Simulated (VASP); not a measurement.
# ZrNb (Cmmm) in VASP: single point with PBEsol

Aim: the single point of ZrNb with PBEsol.

Everything below comes from runs of VASP 6.6.1. Logs are shortened: lines on timing, memory, paths and dates and some standing lists are left out, and cuts for length are marked.

**1. The crystal as given**

The structure is orthorhombic, space group Cmmm (No. 65). Conventional cell: a = 3.440 Å, b = 4.879 Å, c = 4.869 Å, α = 90.00°, β = 90.00°, γ = 90.00°. Zr (site symmetry mmm) is surrounded by 4 Nb at 2.98 Å and 4 Zr at 2.99 Å. Nb (site symmetry mmm) has 4 Zr at 2.98 Å and 4 Nb at 2.99 Å as nearest neighbours.

The cell comes from a database or a generator and needn't be the stable form of this composition.

**2. Single point, PBEsol**

INCAR reads:

```
PREC = Accurate
ENCUT = 520
EDIFF = 1E-7
ISMEAR = 0
SIGMA = 0.15
LREAL = F
LASPH = T
NELM = 100
ALGO = Fast
ISIF = 2
LWAVE = F
LCHARG = F
GGA = PS
NBANDS = 20
```

KPOINTS reads:

```
regular mesh
0
Gamma
  16 16 10
```

POSCAR reads:

```
ZrNb
1.0
    1.7201880000     -2.4395560000      0.0000000000
    1.7201880000      2.4395560000      0.0000000000
    0.0000000000      0.0000000000      4.8694880000
Zr Nb
1 1
Direct
    0.5000000000      0.5000000000      0.5000000000
    0.0000000000      0.0000000000      0.0000000000
```

Potentials or basis: VASP PAW PBE potentials, release 64 (Zr_sv, Nb_sv).

Launch:

```sh
$ cat potpaw_PBE.64/Zr_sv/POTCAR potpaw_PBE.64/Nb_sv/POTCAR > POTCAR
$ mpirun -np 1 vasp_std > vasp.out
```

OUTCAR:

```text
PREC = Accurate
   ENCUT = 520
   EDIFF = 1E-7
   ISMEAR = 0
   LREAL = F
   LASPH = T
   NELM = 100
   ISIF = 2
   GGA = PS

 ion  position               nearest neighbor table
   1  0.500  0.500  0.500-   2 2.98   2 2.98   2 2.98   2 2.98   2 3.45   2 3.45   2 3.45   2 3.45

   2  0.000  0.000  0.000-   1 2.98   1 2.98   1 2.98   1 2.98   1 3.45   1 3.45   1 3.45   1 3.45

  LATTYP: Found a base centered orthorhombic cell.
 ALAT       =     3.4403760000
 B/A-ratio  =     1.4181915000
 C/A-ratio  =     1.4153941313

  Lattice vectors:

 A1 = (   1.7201880000,  -2.4395560000,   0.0000000000)
 A2 = (   1.7201880000,   2.4395560000,   0.0000000000)
 A3 = (   0.0000000000,   0.0000000000,   4.8694880000)

Analysis of symmetry for initial positions (statically):
=====================================================================
 Subroutine PRICEL returns:
 Original cell was already a primitive cell.

 Routine SETGRP: Setting up the symmetry group for a
 base centered orthorhombic supercell.

 Subroutine GETGRP returns: Found  8 space group operations
 (whereof  8 operations were pure point group operations)
 out of a pool of  8 trial point group operations.

The static configuration has the point symmetry D_2h.

Analysis of symmetry for dynamics (positions and initial velocities):
=====================================================================
 Subroutine PRICEL returns:
 Original cell was already a primitive cell.

 Routine SETGRP: Setting up the symmetry group for a
 base centered orthorhombic supercell.

 Subroutine GETGRP returns: Found  8 space group operations
 (whereof  8 operations were pure point group operations)
 out of a pool of  8 trial point group operations.

The dynamic configuration has the point symmetry D_2h.

 Subroutine INISYM returns: Found  8 space group operations
 (whereof  8 operations are pure point group operations),
 and found     1 'primitive' translations

----------------------------------------------------------------------------------------

                                     Primitive cell

  volume of cell :      40.8696

  direct lattice vectors                    reciprocal lattice vectors
     1.720188000 -2.439556000  0.000000000     0.290665904 -0.204955328  0.000000000
     1.720188000  2.439556000  0.000000000     0.290665904  0.204955328  0.000000000
     0.000000000  0.000000000  4.869488000     0.000000000  0.000000000  0.205360399

  length of vectors
     2.985042752  2.985042752  4.869488000     0.355659042  0.355659042  0.205360399

  position of ions in fractional coordinates (direct lattice)
     0.500000000  0.500000000  0.500000000
     0.000000000  0.000000000  0.000000000

  ion indices of the primitive-cell ions
   primitive index   ion index
                 1           1
                 2           2

----------------------------------------------------------------------------------------

 KPOINTS: regular mesh

Automatic generation of k-mesh.
 Grid dimensions read from file:
 generate k-points for:   16   16   10

 Generating k-lattice:

  Cartesian coordinates                     Fractional coordinates (reciprocal lattice)
     0.018166619 -0.012809708  0.000000000     0.062500000  0.000000000  0.000000000
     0.018166619  0.012809708  0.000000000     0.000000000  0.062500000  0.000000000
     0.000000000  0.000000000  0.020536040     0.000000000  0.000000000  0.100000000

  Length of vectors
     0.022228690  0.022228690  0.020536040

  Shift w.r.t. Gamma in fractional coordinates (k-lattice)
     0.000000000  0.000000000  0.000000000

 Subroutine IBZKPT returns following result:
 ===========================================

 Found    438 irreducible k-points:

 Following reciprocal coordinates:
            Coordinates               Weight
  0.000000  0.000000  0.000000      1.000000
  0.062500  0.000000  0.000000      4.000000
  0.125000  0.000000  0.000000      4.000000
  0.187500  0.000000  0.000000      4.000000
  0.250000  0.000000  0.000000      4.000000
  0.312500  0.000000  0.000000      4.000000
[... 16 lines left out ...]
 -0.125000  0.062500  0.000000      4.000000
 -0.062500  0.062500  0.000000      2.000000
 [... further k-points ...]
   k-points           NKPTS =    438   k-points in BZ     NKDIM =    438   number of bands    NBANDS=     20
   number of dos      NEDOS =    301   number of ions     NIONS =      2
   total plane-waves  NPLWV =  20736
   dimension x,y,z NGX =    24 NGY =   24 NGZ =   36
   dimension x,y,z NGXF=    48 NGYF=   48 NGZF=   72
   ions per type =               1   1
   NGX,Y,Z   is equivalent  to a cutoff of  13.37, 13.37, 12.29 a.u.
   NGXF,Y,Z  is equivalent  to a cutoff of  26.73, 26.73, 24.58 a.u.
 SYSTEM =  unknown system
   PREC   = accura    normal or accurate (medium, high low for compatibility)
   ISTART =      0    job   : 0-new  1-cont  2-samecut
   ICHARG =      2    charge: 1-file 2-atom 10-const
   ISPIN  =      1    spin polarized calculation?
   LNONCOLLINEAR =      F non collinear calculations
   LSORBIT =      F    spin-orbit coupling
   LASPH  =      T    aspherical Exc in radial PAW
   ENCUT  =  520.0 eV  38.22 Ry    6.18 a.u.   5.55  5.55  9.05*2*pi/ulx,y,z
   NELM   =    100;   NELMIN=  2; NELMDL= -5     # of ELM steps
   EDIFF  = 0.1E-06   stopping-criterion for ELM
   LREAL  =      F    real-space projection
   EDIFFG = 0.1E-05   stopping-criterion for IOM
   NSW    =      0    number of steps for IOM
   IBRION =     -1    ionic relax: 0-MD 1-quasi-New 2-CG
   NFREE  =      0    steps in history (QN), initial steepest desc. (CG)
   ISIF   =      2    stress and relaxation
   ISYM   =      2    0-nonsym 1-usesym 2-fastsym
   POTIM  = 0.5000    time-step for ionic-motion
   TEBEG  =    0.0;   TEEND  =   0.0 temperature during run
   PSTRESS=    0.0 pullay stress
   NELECT =      25.0000    total number of electrons
   NUPDOWN=      -1.0000    fix difference up-down
   EMIN   =  10.00;   EMAX   =-10.00  energy-range for DOS
   EFERMI =   0.00;   METHOD = LEGACY
   ISMEAR =     0;   SIGMA  =   0.15  broadening in eV -4-tet -1-fermi 0-gaus
   EFERMI_NEDOS =   21; number of points for ismear=-14 and -15
   IALGO  =     68    algorithm
   IMIX   =      4    mixing-type and parameters
     AMIX     =   0.40;   BMIX     =  1.00
     AMIX_MAG =   1.60;   BMIX_MAG =  1.00
  volume/ion in A,a.u.               =      20.43       137.90
  Fermi-wavevector in a.u.,A,eV,Ry     =   1.389701  2.626155 26.276524  1.931270
  Thomas-Fermi vector in A             =   2.513707
   LORBIT       =      0    0 simple, 1 ext, 2 COOP (PROOUT), +10 PAW based schemes
   GGA     = PS    functional components
   LHFCALC =     F    Hartree Fock is set to
   AEXX    =    0.0000 exact exchange contribution
   IVDW    =     0    specifies the selected vdW correction
   LEPSILON=     F    determine dielectric tensor
   LRPA    =     F    only Hartree local field effects (RPA)
 non-spin polarized calculation
 RMM-DIIS sequential band-by-band and
 Gauss-broadening in eV      SIGMA  =   0.15
  energy-cutoff  :      520.00
  volume of cell :       40.87
 maximum number of plane-waves:      1121
 NGX is ok and might be reduce to    24
   NGX = 11   NGY = 11   NGZ = 19

 number of electron      25.0000001 magnetization

 Free energy of the ion-electron system (eV)
  ---------------------------------------------------
  ext. energy  EPLUGINS =         0.00000000
  ---------------------------------------------------
  free energy    TOTEN  =       -19.78621049 eV

  energy without entropy =      -19.74446697  energy(sigma->0) =      -19.76533873

 E-fermi :   9.7437     XC(G=0): -11.8958

 val. band max:        9.7429311509   @ k =   0.1250   0.0625   0.3000
 cond. band min:       9.7486265340   @ k =   0.3750   0.0625   0.1000
 fundamental gap:      0.0056953831
 Fermi energy:         9.7437088691

 k-point     1 :       0.0000    0.0000    0.0000
  band No.  band energies     occupation
      1     -44.5662      2.00000
      2     -38.3458      2.00000
      3     -20.7647      2.00000
      4     -20.3497      2.00000
      5     -20.1802      2.00000
      6     -16.3495      2.00000
[... 12 lines left out ...]
     19      14.3665      0.00000
     20      16.2441      0.00000

 k-point     2 :       0.0625    0.0000    0.0000
  band No.  band energies     occupation
      1     -44.5634      2.00000
      2     -38.3411      2.00000
      3     -20.7593      2.00000
      4     -20.3632      2.00000
      5     -20.1943      2.00000
      6     -16.3479      2.00000
[... 12 lines left out ...]
     19      14.4156      0.00000
     20      16.4001      0.00000

 k-point     3 :       0.1250    0.0000    0.0000
  band No.  band energies     occupation
      1     -44.5553      2.00000
      2     -38.3276      2.00000
      3     -20.7438      2.00000
      4     -20.4118      2.00000
      5     -20.2238      2.00000
      6     -16.3432      2.00000
[... 12 lines left out ...]
     19      14.4662      0.00000
     20      16.9027      0.00000

 k-point     4 :       0.1875    0.0000    0.0000
  band No.  band energies     occupation
      1     -44.5431      2.00000
      2     -38.3072      2.00000
      3     -20.7206      2.00000
      4     -20.5032      2.00000
      5     -20.2478      2.00000
      6     -16.3362      2.00000
[... 12 lines left out ...]
     19      14.3970      0.00000
     20      17.7169      0.00000

 k-point     5 :       0.2500    0.0000    0.0000
  band No.  band energies     occupation
      1     -44.5287      2.00000
      2     -38.2831      2.00000
      3     -20.6930      2.00000
      4     -20.6222      2.00000
      5     -20.2627      2.00000
      6     -16.4593      2.00000
[... 12 lines left out ...]
     19      14.2218      0.00000
     20      18.7156      0.00000
[... 353 lines left out ...]
      6     -16.4217      2.00000
[... 12 lines left out ...]
     19      14.5213      0.00000
     20      18.2754      0.00000

 k-point    22 :      -0.1875    0.0625    0.0000
  band No.  band energies     occupation
      1     -44.5426      2.00000
      2     -38.3063      2.00000
      3     -20.7258      2.00000
      4     -20.4811      2.00000
      5     -20.2683      2.00000
      6     -16.3259      2.00000
[... 12 lines left out ...]
     19      14.8241      0.00000
     20      17.2302      0.00000

 k-point    23 :      -0.1250    0.0625    0.0000
  band No.  band energies     occupation
      1     -44.5542      2.00000
      2     -38.3256      2.00000
      3     -20.7462      2.00000
      4     -20.3959      2.00000
      5     -20.2458      2.00000
      6     -16.3353      2.00000
[... 12 lines left out ...]
     19      14.9599      0.00000
     20      16.4487      0.00000

 k-point    24 :      -0.0625    0.0625    0.0000
  band No.  band energies     occupation
      1     -44.5614      2.00000
      2     -38.3378      2.00000
      3     -20.7579      2.00000
      4     -20.3623      2.00000
      5     -20.2116      2.00000
      6     -16.3430      2.00000
[... 12 lines left out ...]
     19      14.7442      0.00000
     20      16.2094      0.00000

 [... further k-points ...]

------------------------ aborting loop because EDIFF is reached ----------------------------------------

  FORCE on cell =-STRESS in cart. coord.  units (eV):
  Direction    XX          YY          ZZ          XY          YZ          ZX
  --------------------------------------------------------------------------------------
  -------------------------------------------------------------------------------------
  Total       -1.6125202     -1.5394566     -1.5471958     -0.0000000      0.0000000      0.0000000
  in kB      -63.2143598    -60.3501037    -60.6535006     -0.0000000      0.0000000      0.0000000
  external PRESSURE =     -61.4059880 kB  Pullay stress =       0.0000000 kB

 VOLUME and BASIS-vectors are now :
 -----------------------------------------------------------------------------
  energy-cutoff  :      520.00
  volume of cell :       40.87
      direct lattice vectors                 reciprocal lattice vectors
     1.720188000 -2.439556000  0.000000000     0.290665904 -0.204955328  0.000000000
     1.720188000  2.439556000  0.000000000     0.290665904  0.204955328  0.000000000
     0.000000000  0.000000000  4.869488000     0.000000000  0.000000000  0.205360399

 POSITION                                       TOTAL-FORCE (eV/Angst)
 -----------------------------------------------------------------------------------
      1.72019      0.00000      2.43474         0.000000      0.000000      0.000000
      0.00000      0.00000      0.00000         0.000000      0.000000      0.000000
 -----------------------------------------------------------------------------------
    total drift:                                0.000000      0.000000     -0.000000

  FREE ENERGIE OF THE ION-ELECTRON SYSTEM (eV)
  ---------------------------------------------------
  free  energy   TOTEN  =       -19.7862104943 eV

  energy  without entropy=      -19.7444669678  energy(sigma->0) =      -19.76533873
```

Run time: 9.8 min. Hardware: 1 thread of Intel Xeon Platinum 8488C (Sapphire Rapids), shared host; peak memory 0.45 GiB.

Results:

```yaml
Free_energy: -19.7862 eV
Pressure: -6.1 GPa
Band_gap_on_the_k_mesh: none (metal or under the smearing width)
```

Caveat: the PAW data sets were made with another functional, which shifts forces and pressure a little.
